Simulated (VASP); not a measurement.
# Ta2N: X-ray absorption with a core hole

Wanted: the near-edge structure of Ta2N. The cell has space group P-3m1, a computed entry that need not be the common form of this compound. The start is a computed cell from the Materials Project.

Program: VASP 6.6.1. Level of theory: PBE; plane waves and PAW (N, Ta_pv, N), in the first sound run; inputs show where later runs differ. Results are calculated unless marked as measured.

Report form: the programs' logs are mostly left out.

### Step 1. The structure

The structure is trigonal, space group P-3m1 (No. 164). Conventional cell: a = 3.113 Å, b = 3.113 Å, c = 4.870 Å, α = 90.00°, β = 90.00°, γ = 120.00°. N has 6 Ta at 2.18 Å nearest. Ta has 3 N at 2.18 Å nearest. Farther neighbours and most contacts between anions are not listed.

### Step 2. Supercell without a hole

The cell without a hole gives, with ICORELEVEL = 1, the Kohn-Sham core levels of the initial state. It is a supercell, which puts a hole 5.8 Å from its nearest image.

INCAR reads:

```
SYSTEM = Ta2N
PREC = Accurate
ENCUT = 400
EDIFF = 1E-05
NELM = 100
ISMEAR = 0
SIGMA = 0.05
LREAL = .FALSE.
ALGO = Normal
GGA = PE
NBANDS = 66
LASPH = .TRUE.
LWAVE = .FALSE.
LCHARG = .FALSE.
KPAR = 2
NCORE = 4
ICORELEVEL = 1
```

POSCAR reads:

```
Ta2N
1.0
   -3.1128615060      0.0000000000     -4.8698410000
    3.1128615060      0.0000000000     -4.8698410000
    3.1128615060     -5.3916342852      0.0000000000
N Ta N
1 8 3
Direct
    0.5000000000      0.5000000000      0.5000000000
    0.2059778333      0.5393111666      0.1666666667
    0.7059778334      0.0393111667      0.1666666667
    0.2059778333      0.5393111666      0.6666666667
    0.7059778334      0.0393111667      0.6666666667
    0.7940221667      0.4606888333      0.3333333334
    0.2940221667      0.9606888334      0.3333333334
    0.7940221666      0.4606888334      0.8333333334
    0.2940221666      0.9606888334      0.8333333334
    0.0000000000      0.0000000000      0.5000000000
    0.5000000000      0.5000000000      0.0000000000
    0.0000000000      0.0000000000      0.0000000000
```

KPOINTS reads:

```
Automatic mesh
0
Gamma
3 3 3
0 0 0
```

Potentials, in the order of the species: N, Ta_pv and N (PBE family, release 64).

Started as:

```console
> mpirun -np 8 vasp_std
```

Run time: 9.6 s. Hardware: 8 MPI ranks of AMD EPYC 9R45, shared host; peak memory 1.1 GiB; 67 s of CPU time.

The k-mesh is coarse for a metal. These are scalar-relativistic Kohn-Sham levels of the ground state, with no core hole, so they are not binding energies.

Numbers from this step:

| Property | Result |
| --- | --- |
| free energy (TOTEN) | -137.5724 eV |
| energy at zero smearing | -137.5707 eV |
| Fermi energy | 7.465 eV |
| pressure | -2.740 GPa |

The two shallowest core shells, for the first atom of each element alone. Core levels, by row:

```tsv
atom	shell	level below the Fermi level (eV)
N1	1s	378.7
Ta2	5s	68.64
Ta2	4f	20.43
```

### Step 3. K edge, Wyckoff site N a, full hole, excited electron kept

This step: supercell core-hole method, PBE, full hole, excited electron kept; plane waves and PAW (N, Ta_pv, N) (VASP 6.6.1).

One core electron of the first atom, a species of its own in POSCAR, is moved to the lowest empty state, so the cell stays neutral. NBANDS covers the range above the edge.

INCAR reads:

```
SYSTEM = Ta2N
PREC = Accurate
ENCUT = 400
EDIFF = 1E-06
NELM = 100
ISMEAR = 0
SIGMA = 0.05
LREAL = .FALSE.
ALGO = Normal
GGA = PE
NBANDS = 152
LASPH = .TRUE.
LWAVE = .FALSE.
LCHARG = .FALSE.
KPAR = 2
ICORELEVEL = 2
CLNT = 1
CLN = 1
CLL = 0
CLZ = 1
CH_LSPEC = .TRUE.
CH_NEDOS = 1500
CH_SIGMA = 0.5
```

POSCAR is that of step 2.

KPOINTS is that of step 2.

Started as:

```console
> mpirun -np 8 vasp_std
```

Elapsed: 25 s, on 8 MPI ranks; peak memory 1.3 GiB; 2.9 min of CPU time.

This run has no spin polarisation.

Numbers from this step:

| Item | Value |
| --- | --- |
| free energy (TOTEN) | -227.1651 eV |
| energy at zero smearing | -227.1583 eV |
| Fermi energy | 7.625 eV |
| pressure | -1.778 GPa |

Smoothed further by a Gaussian, to a width of roughly 1 to 1.2 eV in all; heights scale with one over the cell volume; the energy axis is the program's own, and the fall at its high end is where NBANDS ends. The imaginary dielectric function times 10^5 by photon energy; read off at these points:

```tsv
photon energy (eV)	xx	yy	zz
390.0	3.4e-4	6.1e-4	6.9e-4
391.0	0.331	0.643	0.515
392.0	15.7	21.9	14.1
393.0	66.8	65.9	45.6
393.2	68.7	65.7	49.9
394.0	54.1	50.9	68.4
394.3	47.4	46.4	71.6
395.0	44.0	42.4	56.7
396.0	32.6	33.3	39.3
397.0	45.1	53.9	34.3
397.2	46.5	52.7	29.6
398.0	43.0	41.9	15.5
399.0	31.0	24.1	25.9
400.0	15.4	16.7	34.9
401.0	23.5	22.9	35.2
401.2	27.5	27.6	35.5
402.0	30.9	35.9	31.3
402.3	31.3	35.3	29.6
403.0	25.4	22.5	21.1
404.0	14.0	10.3	7.43
405.0	24.1	30.9	12.1
405.2	24.5	33.2	13.5
406.0	22.9	21.0	15.3
407.0	15.1	13.9	17.4
408.0	11.3	11.8	18.8
409.0	11.6	11.2	15.2
410.0	11.7	11.8	17.4
411.0	9.67	9.61	10.4
412.0	7.81	8.72	9.66
413.0	11.9	9.86	15.8
414.0	10.8	12.4	24.7
415.0	9.95	9.49	16.8
416.0	17.4	14.6	21.0
417.0	18.4	22.1	14.2
418.0	12.7	17.1	18.1
419.0	22.2	14.2	11.9
420.0	12.5	17.6	5.72
421.0	2.51	3.46	1.68
422.0	0.0878	0.0260	0.0227
423.0	1.5e-4	0	0
```

The smoothed xx curve reaches a tenth of its top at about 392 eV.

### Step 4. K edge, Wyckoff site N a, no hole

This step: supercell core-hole method, PBE, no hole; plane waves and PAW (N, Ta_pv, N) (VASP 6.6.1).

With CLZ = 0 the final states feel no hole, which shows what the hole does. NBANDS covers the range above the edge.

INCAR: that of step 3 with these lines changed.

```diff
@@ -19,3 +19,3 @@
 CLL = 0
-CLZ = 1
+CLZ = 0
 CH_LSPEC = .TRUE.
```

POSCAR is that of step 3.

KPOINTS is that of step 3.

Started as:

```console
> mpirun -np 8 vasp_std
```

Run time: 22 s. Hardware: 8 MPI ranks; peak memory 1.3 GiB; 2.7 min of CPU time.

Numbers from this step:

* free energy (TOTEN): -137.5724 eV
* energy at zero smearing: -137.5707 eV
* Fermi energy: 7.465 eV
* pressure: -2.740 GPa

The imaginary dielectric function times 10^5 has structure finer than the step of the table below, so its rows give means over 1 eV, whole bins alone (the curve runs from 388 to 433 eV). Peaks (eV: height): xx 393.7: 52.6, 397.9: 62.5, 402.8: 40.5, 405.6: 32.4, 416.7: 19.8, 419.3: 21.4; yy 393.5: 52.1, 397.5: 58.5, 402.6: 42.9, 405.6: 40.2, 417.8: 21.9; zz 395.2: 56.2, 400.0: 45.9, 402.7: 47.4, 407.8: 26.5, 414.3: 29.1, 416.4: 25.1, 418.4: 24.3.

Smoothed further by a Gaussian, to a width of roughly 1 to 1.2 eV in all; heights scale with one over the cell volume; the energy axis is the program's own, and the fall at its high end is where NBANDS ends. Table of imaginary dielectric function times 10^5 by photon energy; means over each step:

```tsv
photon energy (eV)	xx	yy	zz
390	7.9e-4	7.4e-4	8.0e-4
391	0.276	0.352	0.410
392	7.30	9.08	8.77
393	38.2	39.8	29.6
394	50.0	48.8	43.8
395	42.7	42.6	53.9
396	37.5	34.5	49.8
397	39.5	47.5	49.9
398	59.4	53.2	34.0
399	47.2	48.0	25.6
400	31.3	31.3	42.9
401	22.7	22.2	34.7
402	35.9	39.0	41.6
403	38.1	37.6	42.3
404	24.2	20.1	17.7
405	26.4	27.9	13.4
406	31.6	35.1	17.6
407	25.9	23.2	19.3
408	17.8	18.2	24.6
409	16.6	15.1	19.5
410	14.2	15.4	22.3
411	12.4	12.4	15.4
412	9.52	10.4	7.78
413	12.4	11.5	13.6
414	11.0	11.5	25.7
415	10.8	10.5	22.1
416	15.7	13.8	21.7
417	18.8	18.6	20.6
418	13.7	20.1	21.4
419	18.6	14.1	18.9
420	14.0	13.7	8.18
421	3.41	5.28	2.47
422	0.192	0.223	0.101
423	0.00108	3.7e-4	1.8e-4
```

The smoothed xx curve reaches a tenth of its top at about 392 eV.

### Step 5. Summary

This step: supercell core-hole method, PBE; plane waves and PAW (VASP 6.6.1).

This step runs nothing: it gathers the runs above.

Core-hole runs:

```tsv
site	hole	cost (core minutes)
N a	full hole, excited electron kept	3.33
N a	no hole	2.93
```

### Step 6. What came out

| Item | Value |
| --- | --- |
| K edge of N a, full hole, excited electron kept | xx reaches a tenth of its top at 391.73 eV on the program's axis; share within the next 5 eV of the next 20 eV: 40 % |
| K edge of N a, no hole | xx reaches a tenth of its top at 392.02 eV on the program's axis; share within the next 5 eV of the next 20 eV: 31 % |

The N K edge, for light polarised along x, reaches a tenth of its top at 391.73 eV on the program's axis. That mark passes over any weaker pre-edge, and only dipole transitions enter. The electron from the core stays in the cell and fills some of the lowest empty states. Whether the program still counts those as final states wasn't checked, so features at and just under the onset are in doubt. Share of the first 20 eV of absorption that lies within 5 eV of the onset: 31 % with no hole and 40 % with full hole, excited electron kept. The hole draws weight to the edge. One site of the element was run (Wyckoff letter a). With 12 atoms and a 3×3×3 mesh the peak shapes still carry the imprint of the mesh, and the holes are close enough to feel one another. The fall at the high end is where NBANDS ends. The other core electrons stay frozen, so neither the program's energy axis nor the change of TOTEN is an excitation energy; spectra are aligned at the onset when set beside measurement. The atoms weren't relaxed and carry forces of up to 0.32 eV/Å at PBE in the cell without a hole, so the numbers belong to the given coordinates, and a relaxation would change them. Not tabulated here, as repeats of values shown or as unfit to read for their mesh, reference level or band range: core levels (K edge).

[Lines on the potential files, build, host, timing and source positions are cut from VASP's logs without a mark.]

[Logs are printed without paths, hosts, clocks, repeated set-up lines and the standing remarks that a program may print on its own settings, such as how far it seeks lower states.]

[Hosts, paths, dates, database ids (printed as entryN), source tags and the programs' standing remarks are cut or masked in the printed files.]
